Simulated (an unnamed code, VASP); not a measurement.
# Cross-check of CuF2 (CuF2 monolayer) between VASP and the unnamed code

Aim: how closely do two programs agree when they are given the same cell, functional and k mesh? The cell is taken from a series of runs on this material, whose earlier steps may have relaxed, scaled, displaced or heated it; both programs get it as it stands.

Calculated with the unnamed code; plane waves, with VASP 6.6.1 beside it; LDA, DFT+U.

### 1. The structure

The cell holds 9 atoms: 3 Cu and 6 F. Cell: a = 3.733 Å, b = 11.198 Å, c = 15.000 Å, α = 90.0°, β = 90.0°, γ = 90.0°. It derives from CuF2. One layer cut from the bulk crystal, unrelaxed. Vacuum lies along c.

### 2. The unnamed code: single point, LDA, DFT+U, pair 1

The unnamed code runs on its default PAW (the set named soft_2) files.

With cell and atoms fixed, the geometry can't cause a difference; cores, projectors, grids and the points listed under the comparison can.

Input file input.yaml:

```yaml
crystal:
  lattice:
    - [3.732798, 0.0, 0.0]
    - [0.0, 11.198394, 0.0]
    - [0.0, 0.0, 15.0]
  atoms:
    - { symbol: Cu, position: [0.0, 0.0, 0.5], spin: 1.0 }
    - { symbol: Cu, position: [0.0, 0.333333333, 0.5], spin: 1.0 }
    - { symbol: Cu, position: [0.0, 0.666666667, 0.5], spin: -1.0 }
    - { symbol: F, position: [0.5, 0.0, 0.5] }
    - { symbol: F, position: [0.5, 0.333333333, 0.5] }
    - { symbol: F, position: [0.5, 0.666666667, 0.5] }
    - { symbol: F, position: [0.0, 0.166666667, 0.5] }
    - { symbol: F, position: [0.0, 0.5, 0.5] }
    - { symbol: F, position: [0.0, 0.833333333, 0.5] }
magnetization:
  spin_polarized: true
kpoints:
  mp_grid: { grid: [9, 3, 1] }
hamiltonian:
  xc: lda
  hubbard:
    sites:
      - { species: Cu, l: d, u_eff: 3.0 }
      - { site: 0, l: d, u_eff: 3.0, starting_ns: [{ spin: up, occupation_matrix: cu1_major }, { spin: down, occupation_matrix: cu1_minor }] }
      - { site: 1, l: d, u_eff: 3.0, starting_ns: [{ spin: up, occupation_matrix: cu1_major }, { spin: down, occupation_matrix: cu1_minor }] }
      - { site: 2, l: d, u_eff: 3.0, starting_ns: [{ spin: up, occupation_matrix: cu1_minor }, { spin: down, occupation_matrix: cu1_major }] }
    projectors: ortho-atomic
    occupation_matrices:
      cu1_major:
        matrix:
          - [0.98, 0.0, 0.0, 0.0, 0.0]
          - [0.0, 0.996, 0.0, 0.0, 0.0]
          - [0.0, 0.0, 0.996, 0.0, 0.0]
          - [0.0, 0.0, 0.0, 0.923, 0.0]
          - [0.0, 0.0, 0.0, 0.0, 0.995]
      cu1_minor:
        matrix:
          - [0.977, 0.0, 0.0, 0.0, 0.0]
          - [0.0, 0.997, 0.0, 0.0, 0.0]
          - [0.0, 0.0, 0.997, 0.0, 0.0]
          - [0.0, 0.0, 0.0, 0.427, 0.0]
          - [0.0, 0.0, 0.0, 0.0, 0.995]
scf:
  occupations: { method: fermi_dirac, width: 0.05 }
output:
  eigenvalues: true
```

Command:

```bash
> dft run input.yaml --threads 4 --pin off --max-ram 8192MiB --backend cpu --events-out ev --progress --plain --runs-dir out
```

Numbers of over 12 decimals in the logs are rounded to 6 here.

The program printed:

```text
Engine: dft, aarch64-unknown-linux-gnu
Pseudopotentials: kind: paw
Pseudopotential: Cu, paw, valence charge 19, recommended cutoff 420 eV (normal), Cu.paw
Pseudopotential: F, paw, valence charge 7, recommended cutoff 420 eV (normal), F.paw
Functional definition: SPW92
  exchange = slater_x
  correlation = pw_c
Crystal: 9 atoms, lattice volume = 627.020 Å³
Basis set: ecut = 420 eV, 12235 PW (Γ)
Bands: 62, of which v1, the nominal top of the filled ones, is band 50 counted from 1 (49 counted from 0)
Symmetry: 8 space group operations
Space group: Pmmm (ITA 47), of the structure as read, at distance tolerance 8.6e-5 Å
Magnetic group: BNS 47.249 (UNI 347), of the structure as read, at distance tolerance 8.6e-5 Å
k-points: 10 of 27
Non-local potential: Cu, projectors of the file, l = 0: 3, l = 1: 2, l = 2: 3, l = 3: 1
Non-local potential: F, projectors of the file, l = 0: 2, l = 1: 2, l = 2: 1
PAW form: soft (Blöchl's): semilocal exchange-correlation on the pseudo side does not see the compensation charge
PAW frozen core: Cu, regenerated for the run's functional, and the local potential with it (the file was generated under x = pbe(κ = 0.804, μ = 0.219515), c = pbe(β = 0.066725))
PAW frozen core: F, regenerated for the run's functional, and the local potential with it (the file was generated under x = pbe(κ = 0.804, μ = 0.219515), c = pbe(β = 0.066725))
PAW one-centre angular grid: Cu, 590 points (default); XC on 64 Gauss nodes
PAW one-centre angular grid: F, 110 points (default); XC on 64 Gauss nodes
Initial density: superposition of atomic densities (neutral atoms: chi_scale 0, normalization atom)
Starting moments: Σ|m| = 3 μB on 3 of 9 sites
Initial wavefunctions: pseudopotential atomic-orbital guess
Functional: x = slater, c = lda
SCF iter   1: F=—  HF=-24432.144254 eV  |F-HF|=—  |Δ(HF+E_count)|=         —  Δρ=4.50e-2 (↑4.29e-2 ↓4.50e-2)  dr2=3.66e1  dr2_m=6.77e-1  M=1.000 μB ∫|m|=3.050 μB  β_m=0.30  ethr=3.10e-3  ⟨swp⟩=6.0  Hψ=4717  notcnv=0  defer=5
preconditioner: auto → Resta (q_TF=auto, 2.006 Å⁻¹)  ε∞=2.3  [insulator: Δε(μ)=0.622 eV  Ē_g=10.217 eV  σ=0.050 eV  W_gap=1.00  n_scr=80 (ndim 8)  ℏωp=11.8 eV  f_vac=0.769  D(μ)=0.01/eV (n_scr^D=0)  ε∞_Penn≈2.3  vacuum switching on, ρ_ref=7.6e-3 e/Å³]
spin=Collinear: Resta preconditioning applied to the charge; magnetization (m = ρ↑ − ρ↓) channel mixes plain (no charge-response kernel on spin).
SCF iter   2: F=—  HF=-24423.592330 eV  |F-HF|=—  |Δ(HF+E_count)|=    8.55e0  Δρ=1.53e-2 (↑1.38e-2 ↓1.53e-2)  dr2=2.10e0  dr2_m=4.77e-1  M=0.750 μB ∫|m|=2.465 μB  β_m=0.30  ethr=3.10e-3  ⟨swp⟩=3.0  Hψ=3014  notcnv=0  defer=87
preconditioner: auto → none  [metal: Δε(μ)=0.119 eV  Ē_g=13.402 eV  σ=0.050 eV  W_gap=0.50  n_scr=80 (ndim 8)  ℏωp=12.8 eV  f_vac=0.772  D(μ)=1.64/eV (n_scr^D=4)]
SCF iter   3: F=—  HF=-24422.597918 eV  |F-HF|=—  |Δ(HF+E_count)|=   9.94e-1  Δρ=1.02e-2 (↑1.02e-2 ↓1.02e-2)  dr2=8.67e-1  dr2_m=2.42e-1  M=0.776 μB ∫|m|=2.492 μB  β_m=0.30  ethr=2.13e-3  ⟨swp⟩=2.1  Hψ=2084  notcnv=0  defer=80
SCF iter   4: F=—  HF=-24422.203464 eV  |F-HF|=—  |Δ(HF+E_count)|=   3.94e-1  Δρ=8.00e-3 (↑6.03e-3 ↓8.00e-3)  dr2=1.09e-1  dr2_m=2.10e-1  M=0.672 μB ∫|m|=2.364 μB  β_m=0.30  ethr=8.76e-4  ⟨swp⟩=3.9  Hψ=2379  notcnv=0  defer=77
SCF iter   5: F=—  HF=-24422.217871 eV  |F-HF|=—  |Δ(HF+E_count)|=   1.44e-2  Δρ=8.28e-3 (↑8.28e-3 ↓3.02e-3)  dr2=3.39e-1  dr2_m=1.42e-1  M=0.798 μB ∫|m|=2.304 μB  β_m=0.30  ethr=1.10e-4  ⟨swp⟩=2.9  Hψ=2130  notcnv=0  defer=77
SCF iter   6: F=—  HF=-24422.205271 eV  |F-HF|=—  |Δ(HF+E_count)|=   1.26e-2  Δρ=3.10e-3 (↑2.83e-3 ↓3.10e-3)  dr2=5.65e-3  dr2_m=4.71e-2  M=0.728 μB ∫|m|=2.398 μB  β_m=1.00  ethr=1.10e-4  ⟨swp⟩=3.0  Hψ=1978  notcnv=0  defer=78
SCF iter   7: F=—  HF=-24422.211953 eV  |F-HF|=—  |Δ(HF+E_count)|=   6.68e-3  Δρ=8.05e-4 (↑5.23e-4 ↓8.05e-4)  dr2=5.21e-3  dr2_m=3.93e-4  M=0.719 μB ∫|m|=2.413 μB  β_m=0.30  ethr=5.71e-6  ⟨swp⟩=2.0  Hψ=2146  notcnv=0  defer=78
SCF iter   8: F=—  HF=-24422.218059 eV  |F-HF|=—  |Δ(HF+E_count)|=   6.11e-3  Δρ=4.50e-4 (↑2.56e-4 ↓4.50e-4)  dr2=1.54e-3  dr2_m=2.73e-4  M=0.723 μB ∫|m|=2.421 μB  β_m=0.30  ethr=5.26e-6  ⟨swp⟩=1.0  Hψ=1162  notcnv=0  defer=78
SCF iter   9: F=—  HF=-24422.220860 eV  |F-HF|=—  |Δ(HF+E_count)|=   2.80e-3  Δρ=3.74e-4 (↑3.74e-4 ↓1.96e-4)  dr2=2.71e-4  dr2_m=4.39e-4  M=0.732 μB ∫|m|=2.438 μB  β_m=1.00  ethr=1.55e-6  ⟨swp⟩=2.4  Hψ=1882  notcnv=0  defer=78
SCF iter  10: F=—  HF=-24422.222481 eV  |F-HF|=—  |Δ(HF+E_count)|=   1.62e-3  Δρ=1.41e-4 (↑1.41e-4 ↓5.88e-5)  dr2=8.18e-5  dr2_m=4.33e-5  M=0.737 μB ∫|m|=2.446 μB  β_m=1.00  ethr=2.74e-7  ⟨swp⟩=2.0  Hψ=2143  notcnv=0  defer=78
[...]
iter 21 met the thresholds in force, and the SCF goes on: an eigenvalue changes by 5.01 meV, over its tolerance of 1.00 meV (output.eigenvalues, Limitations)
SCF iter  21: F=-24422.224783 eV  HF=-24422.224783 eV  |F-HF|=3.74e-9  |Δ(HF+E_count)|=   1.53e-9  Δρ=8.84e-7 (↑8.84e-7 ↓8.72e-7)  dr2=6.82e-9  dr2_m=1.98e-9  M=0.781 μB ∫|m|=2.508 μB  β_m=0.62  ethr=4.44e-11  ⟨swp⟩=1.1  Hψ=3250  notcnv=0
iter 22 met the thresholds in force, and the SCF goes on: an eigenvalue changes by 2.96 meV, over its tolerance of 1.00 meV (output.eigenvalues, Limitations)
SCF iter  22: F=-24422.224783 eV  HF=-24422.224783 eV  |F-HF|=2.90e-9  |Δ(HF+E_count)|=   2.08e-9  Δρ=6.32e-7 (↑6.32e-7 ↓3.25e-7)  dr2=3.68e-9  dr2_m=3.90e-10  M=0.781 μB ∫|m|=2.508 μB  β_m=1.00  ethr=6.89e-12  ⟨swp⟩=1.1  Hψ=3167  notcnv=0
Mixer restart at iter 22: flushing history
iter 23 met the thresholds in force, and the SCF goes on: an eigenvalue changes by 2.71 meV, over its tolerance of 1.00 meV (output.eigenvalues, Limitations)
SCF iter  23: F=-24422.224783 eV  HF=-24422.224783 eV  |F-HF|=6.29e-8  |Δ(HF+E_count)|=   1.03e-8  Δρ=1.83e-6 (↑1.83e-6 ↓1.62e-6)  dr2=6.31e-8  dr2_m=1.96e-9  M=0.781 μB ∫|m|=2.508 μB  β_m=1.00  ethr=3.72e-12  ⟨swp⟩=1.0  Hψ=3593  notcnv=0  κ⁻¹=1.0e0(r=1)
iter 24 met the thresholds in force, and the SCF goes on: an eigenvalue changes by 1.13 meV, over its tolerance of 1.00 meV (output.eigenvalues, Limitations)
SCF iter  24: F=-24422.224783 eV  HF=-24422.224783 eV  |F-HF|=9.20e-9  |Δ(HF+E_count)|=   9.05e-9  Δρ=8.17e-7 (↑8.17e-7 ↓6.08e-7)  dr2=8.69e-9  dr2_m=3.91e-10  M=0.781 μB ∫|m|=2.508 μB  β_m=1.00  ethr=3.72e-12  ⟨swp⟩=1.0  Hψ=3480  notcnv=0  κ⁻¹=2.7e-2(r=2)
SCF iter  25: F=-24422.224783 eV  HF=-24422.224783 eV  |F-HF|=8.00e-11  |Δ(HF+E_count)|=   1.43e-9  Δρ=1.37e-7 (↑1.37e-7 ↓1.14e-7)  dr2=1.28e-10  dr2_m=4.12e-11  M=0.781 μB ∫|m|=2.508 μB  ethr=3.72e-12  ⟨swp⟩=1.0  Hψ=3355  notcnv=0
SCF 1 converged in 25 iterations: F = -24422.224783 eV  dr2 = 1.28e-10
  greatest PAW one-centre occupation: 1.000 electrons in one spin orbital (limit 2), on the Cu atom at site 1 (counted from 0), in its partial waves of l = 0
SCF converged after 25 iterations
an eigenvalue changed by more than its tolerance at an iteration that met the thresholds in force, so the SCF went on 4 times, its first undamped step at iteration 22: the last check found none over its tolerance
Magnetization: 0.7811 μB (49.8905 up, 49.1095 down)
Absolute magnetization: 2.4694 μB (∫|ρ↑−ρ↓|, with the PAW one-centre terms)
Spin contamination: 0.7966 ħ² per cell (⟨S²⟩ above its minimum at these occupations)
Per-site moments (μB) at R_I (Å): [(0.626174, 0.769890), (0.626174, 0.769890), (-0.656715, 0.769890), (0.081191, 0.769890), (0.081191, 0.769890), (-0.082996, 0.769890), (0.081066, 0.769890), (-0.000907857, 0.769890), (-0.000907857, 0.769890)]
Free energy (F): -24422.224783 eV
Harris-Foulkes:  -24422.224783 eV  (|F-HF|=8.00e-11)
Internal energy: -24422.213979 eV  (E = F + TS)
E sigma→0 (E₀):  -24422.219381 eV
Entropy (-TS):   -0.010804 eV (-1.200 meV/atom)
Fermi energy:    -4.938088 eV
--- Per-component energies (eV) ---
  E_band       = -2861.347407
  E_kinetic    = 2108.889986
  E_local      = -62662.834196  (includes V_loc(G=0)·N_el)
  E_nonlocal   = 1636.353243
  E_hartree    = 29383.989234
  E_xc         = -722.573627
  E_vxc        = -935.856691  (∫ρ·V_xc dr)
  E_hubbard    = 1.499246  (on-site DFT+U / exact-exchange correction)
  E_vhub       = -38.624726  (the Hubbard potential's part of the band-sum identity)
  E_paw        = -5894.754948  (= ΣΔE_a)
  E_vpaw       = -1737.265788  (= ΣTr[D̂ρ^β])
  E_aug_tail   = 0.012169  (compensation charges beyond the density's cutoff)
  E_ewald      = 11725.176422
  E_core_change = 2.028491  (= ΣΔE_core)
  E_smearing   = -0.010804  (= −TS)
  E_closure    = 0.000000  (closes the sum)
  Σ components = -24422.224783   (vs F -24422.224783, Δ=0.00e0)
--- Specified on-site occupations, and those of the state reported ---
  electrons in the specified blocks: 27.8490 specified, 27.7488 found
  site 2 (l=d) ↑: largest change of an orbital's occupation 0.0863; electrons 4.3930 specified, 4.3091 found; spectral distance 0.0841
  site 0 (l=d) ↓: largest change of an orbital's occupation 0.0651; electrons 4.3930 specified, 4.3287 found; spectral distance 0.0643
  site 1 (l=d) ↓: largest change of an orbital's occupation 0.0651; electrons 4.3930 specified, 4.3287 found; spectral distance 0.0643
  site 2 (l=d) ↓: largest change of an orbital's occupation 0.0452; electrons 4.8900 specified, 4.9345 found; spectral distance 0.0447
  site 0 (l=d) ↑: largest change of an orbital's occupation 0.0343; electrons 4.8900 specified, 4.9239 found; spectral distance 0.0343
  site 1 (l=d) ↑: largest change of an orbital's occupation 0.0343; electrons 4.8900 specified, 4.9239 found; spectral distance 0.0343
--- Band table (eV; the first three rows and the last of 20) ---
  k-point 0 ↑: bands = [... 46 lower, -6.4918, -6.4693, -6.4021, -6.3851, -4.7723, -0.7719, 0.9185, 0.9533, ... 8 higher]
  k-point 1 ↑: bands = [... 46 lower, -6.7373, -6.6702, -6.2960, -6.2354, -4.7703, -0.5487, 0.0680, 1.3686, ... 8 higher]
  k-point 2 ↑: bands = [... 46 lower, -6.4962, -6.4869, -6.3837, -6.2680, -4.5087, -0.5481, 1.0572, 1.0882, ... 8 higher]
  k-point 9 ↓: bands = [... 46 lower, -6.0066, -6.0060, -5.6203, -3.7523, -2.7633, 1.9715, 2.3535, 2.5279, ... 8 higher]
Occupation matrices written to <dir>
```

Elapsed: 34 s, on 4 threads of Arm Neoverse V2, shared host; peak memory 1.5 GiB.

The column dr2 measures how far the density is from self-consistency, as an energy; F and HF (Harris–Foulkes) agree once it is small.

(Continued in part 2 of 3.)

[Lines on the potential files, build, host, timing and source positions are cut from VASP's logs without a mark.]

[Logs are printed without paths, hosts, clocks, repeated set-up lines and the standing remarks that a program may print on its own settings, such as how far it seeks lower states.]

[Hosts, paths, dates, database ids (printed as entryN), source tags and the programs' standing remarks are cut or masked in the printed files.]

[VASP runs that did not converge can be left out without a line of their own.]
